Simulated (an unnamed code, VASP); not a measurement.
## Cu63Pt (Copper) in two plane-wave programs

Aim: how closely do two programs agree when they are given the same cell, functional and k mesh? The structure shown is the end of the VASP relaxation below.

Program: the unnamed code. Level of theory: plane waves, with VASP 6.6.1 beside it; single point at PBEsol. Results are calculated unless marked as measured.

**1. The starting structure**

The cell holds 64 atoms: 1 Pt and 63 Cu. Its edges and angles: a = 10.078 Å, b = 10.078 Å, c = 10.078 Å, α = 60.0°, β = 60.0°, γ = 60.0°. It derives from Cu (Copper). Nearest the centre at fractional (0.000, 0.000, 0.000): Pt1 at 0.00 Å, Cu8 at 2.56 Å, Cu20 at 2.56 Å, Cu4 at 2.56 Å, Cu5 at 2.56 Å, Cu14 at 2.56 Å, Cu13 at 2.56 Å, Cu2 at 2.56 Å.

**2. VASP: relaxation, PBEsol**

This run makes the geometry at which the two programs are then compared.

Lines of VASP's logs that name or quote its potential files are left out.

The input, INCAR:

```
SYSTEM = Cu63Pt
PREC = Normal
ENCUT = 300
EDIFF = 1E-05
NELM = 120
ISMEAR = 1
SIGMA = 0.2
LREAL = Auto
ALGO = Fast
GGA = PS
LORBIT = 11
LWAVE = .FALSE.
LCHARG = .TRUE.
IBRION = 2
NSW = 50
ISIF = 2
EDIFFG = -0.03
POTIM = 0.4
MAXMIX = 40
ISYM = 2
```

The input, POSCAR:

```
Cu63Pt
1.0
    0.0000000000      7.1261611232      7.1261611232
    7.1261611232      0.0000000000      7.1261611232
    7.1261611232      7.1261611232      0.0000000000
Pt Cu
1 63
Direct
    0.0000000000      0.0000000000      0.0000000000
    0.0000000000      0.0000000000      0.2500000000
    0.0000000000      0.0000000000      0.5000000000
    0.0000000000      0.0000000000      0.7500000000
    0.0000000000      0.2500000000      0.0000000000
    0.0000000000      0.2500000000      0.2500000000
    0.0000000000      0.2500000000      0.5000000000
    0.0000000000      0.2500000000      0.7500000000
    0.0000000000      0.5000000000      0.0000000000
    0.0000000000      0.5000000000      0.2500000000
    0.0000000000      0.5000000000      0.5000000000
    0.0000000000      0.5000000000      0.7500000000
    0.0000000000      0.7500000000      0.0000000000
    0.0000000000      0.7500000000      0.2500000000
    0.0000000000      0.7500000000      0.5000000000
    0.0000000000      0.7500000000      0.7500000000
    0.2500000000      0.0000000000      0.0000000000
    0.2500000000      0.0000000000      0.2500000000
    0.2500000000      0.0000000000      0.5000000000
    0.2500000000      0.0000000000      0.7500000000
    0.2500000000      0.2500000000      0.0000000000
    0.2500000000      0.2500000000      0.2500000000
    0.2500000000      0.2500000000      0.5000000000
    0.2500000000      0.2500000000      0.7500000000
    0.2500000000      0.5000000000      0.0000000000
    0.2500000000      0.5000000000      0.2500000000
    0.2500000000      0.5000000000      0.5000000000
    0.2500000000      0.5000000000      0.7500000000
    0.2500000000      0.7500000000      0.0000000000
    0.2500000000      0.7500000000      0.2500000000
    0.2500000000      0.7500000000      0.5000000000
    0.2500000000      0.7500000000      0.7500000000
    0.5000000000      0.0000000000      0.0000000000
    0.5000000000      0.0000000000      0.2500000000
    0.5000000000      0.0000000000      0.5000000000
    0.5000000000      0.0000000000      0.7500000000
    0.5000000000      0.2500000000      0.0000000000
    0.5000000000      0.2500000000      0.2500000000
    0.5000000000      0.2500000000      0.5000000000
    0.5000000000      0.2500000000      0.7500000000
    0.5000000000      0.5000000000      0.0000000000
    0.5000000000      0.5000000000      0.2500000000
    0.5000000000      0.5000000000      0.5000000000
    0.5000000000      0.5000000000      0.7500000000
    0.5000000000      0.7500000000      0.0000000000
    0.5000000000      0.7500000000      0.2500000000
    0.5000000000      0.7500000000      0.5000000000
    0.5000000000      0.7500000000      0.7500000000
    0.7500000000      0.0000000000      0.0000000000
    0.7500000000      0.0000000000      0.2500000000
    0.7500000000      0.0000000000      0.5000000000
    0.7500000000      0.0000000000      0.7500000000
    0.7500000000      0.2500000000      0.0000000000
    0.7500000000      0.2500000000      0.2500000000
    0.7500000000      0.2500000000      0.5000000000
    0.7500000000      0.2500000000      0.7500000000
    0.7500000000      0.5000000000      0.0000000000
    0.7500000000      0.5000000000      0.2500000000
    0.7500000000      0.5000000000      0.5000000000
    0.7500000000      0.5000000000      0.7500000000
    0.7500000000      0.7500000000      0.0000000000
    0.7500000000      0.7500000000      0.2500000000
    0.7500000000      0.7500000000      0.5000000000
    0.7500000000      0.7500000000      0.7500000000
```

The input, KPOINTS:

```
Automatic mesh
0
Gamma
4 4 4
0 0 0
```

PAW data sets: Pt and Cu (PBE family, release 64).

Launch:

```sh
$ export OMP_NUM_THREADS=5
$ mpirun -np 1 vasp_std
```

Numbers of over 12 decimals in the logs are rounded to 6 here.

What it wrote:

```text
[banner, memory and clock lines left out]
running    1 mpi-ranks, on    1 nodes
[...]
Offloading initialized ...    1 GPUs detected
[...]
|                                                                             |
|               ----> ADVICE to this user running VASP <----                  |
|                                                                             |
|     You enforced a specific xc type in the INCAR file but a different       |
|     [... a line on the potential file left out ...]
|     I HOPE YOU KNOW WHAT YOU ARE DOING!                                     |
|                                                                             |

 LDA part: xc-table for (Slater+PW92), standard interpolation
 POSCAR, INCAR and KPOINTS ok, starting setup
[...]
entering main loop
       N       E                     dE             d eps       ncg     rms          rms(c)
DAV:   1     0.653406716312E+04    0.65341E+04   -0.18636E+05  6736   0.195E+03
DAV:   2     0.876490745501E+03   -0.56576E+04   -0.54780E+04  6736   0.499E+02
DAV:   3    -0.253092883589E+03   -0.11296E+04   -0.10333E+04  6736   0.247E+02
DAV:   4    -0.345897536579E+03   -0.92805E+02   -0.87489E+02  7394   0.948E+01
[...]
RMM:  16    -0.278742064958E+03    0.88334E-04   -0.36869E-04  6870   0.621E-02    0.300E-02
RMM:  17    -0.278742093613E+03   -0.28656E-04   -0.20696E-04  7715   0.262E-02    0.128E-02
RMM:  18    -0.278742098572E+03   -0.49584E-05   -0.23619E-05  4139   0.124E-02
   1 F= -.27874210E+03 E0= -.27874901E+03  d E =-.278742E+03
[... from here on, the cycles between the ionic steps are left out ...]
   2 F= -.27883288E+03 E0= -.27883997E+03  d E =-.907863E-01
   3 F= -.27886289E+03 E0= -.27887020E+03  d E =-.120796E+00
   4 F= -.27886302E+03 E0= -.27887030E+03  d E =-.120920E+00
   5 F= -.27886662E+03 E0= -.27887405E+03  d E =-.360473E-02
   6 F= -.27886766E+03 E0= -.27887520E+03  d E =-.464535E-02
[...]
reached required accuracy - stopping structural energy minimisation
```

OUTCAR, selected parts (step 2):

```text
  Total       -5.3814242     -5.3814242     -5.3814242      0.0000000      0.0000000      0.0000000
  in kB      -11.9127191    -11.9127191    -11.9127191      0.0000000      0.0000000      0.0000000
  external PRESSURE =     -11.9127191 kB  Pullay stress =       0.0000000 kB

 POSITION                                       TOTAL-FORCE (eV/Angst)
 -----------------------------------------------------------------------------------
      0.00000      0.00000      0.00000        -0.000000     -0.000000     -0.000000
      1.80988      1.80988      0.00000         0.001022      0.001022     -0.000000
      3.56308      3.56308      0.00000        -0.000000     -0.000000     -0.000000
      5.31628     12.44244      7.12616        -0.001022     -0.001022     -0.000000
      1.80988      7.12616      8.93604         0.001022     -0.000000      0.001022
      3.56951      8.91038      8.91038        -0.005122      0.000261      0.000261
      5.34195     10.68282      8.91038        -0.000261      0.005122      0.000261
      7.12616      5.31628      1.80988        -0.000000     -0.001022      0.001022
      3.56308      0.00000      3.56308        -0.000000     -0.000000     -0.000000
      5.34195      8.91038     10.68282        -0.000261      0.000261      0.005122
      7.12616      3.56308      3.56308        -0.000000     -0.000000     -0.000000
      8.91038      5.34195      3.56951         0.000261     -0.000261     -0.005122
     12.44244      7.12616      5.31628        -0.001022     -0.000000     -0.001022
      7.12616      1.80988      5.31628        -0.000000      0.001022     -0.001022
[...]
-----------------------------------------------------------------------------------
    total drift:                                0.000000      0.000000      0.000000

  FREE ENERGIE OF THE ION-ELECTRON SYSTEM (eV)
  ---------------------------------------------------
  free  energy   TOTEN  =      -278.8676636778 eV

  energy  without entropy=     -278.8902859702  energy(sigma->0) =     -278.87520444

 reached required accuracy - stopping structural energy minimisation

[... 1 further part left out ...]
```

This run has no spin polarisation. Its electron count is odd, so without a moment it is a metal by construction. The PAW data sets were made with PBE, which is usual practice but a small mismatch for other functionals. The run keeps the 48 symmetry operations of its start, so it cannot find a distortion of lower symmetry.

(Part 1 of 2 ends here.)

[Lines on the potential files, build, host, timing and source positions are cut from VASP's logs without a mark.]

[Logs are printed without paths, hosts, clocks, repeated set-up lines and the standing remarks that a program may print on its own settings, such as how far it seeks lower states.]

[Hosts, paths, dates, database ids (printed as entryN), source tags and the programs' standing remarks are cut or masked in the printed files.]
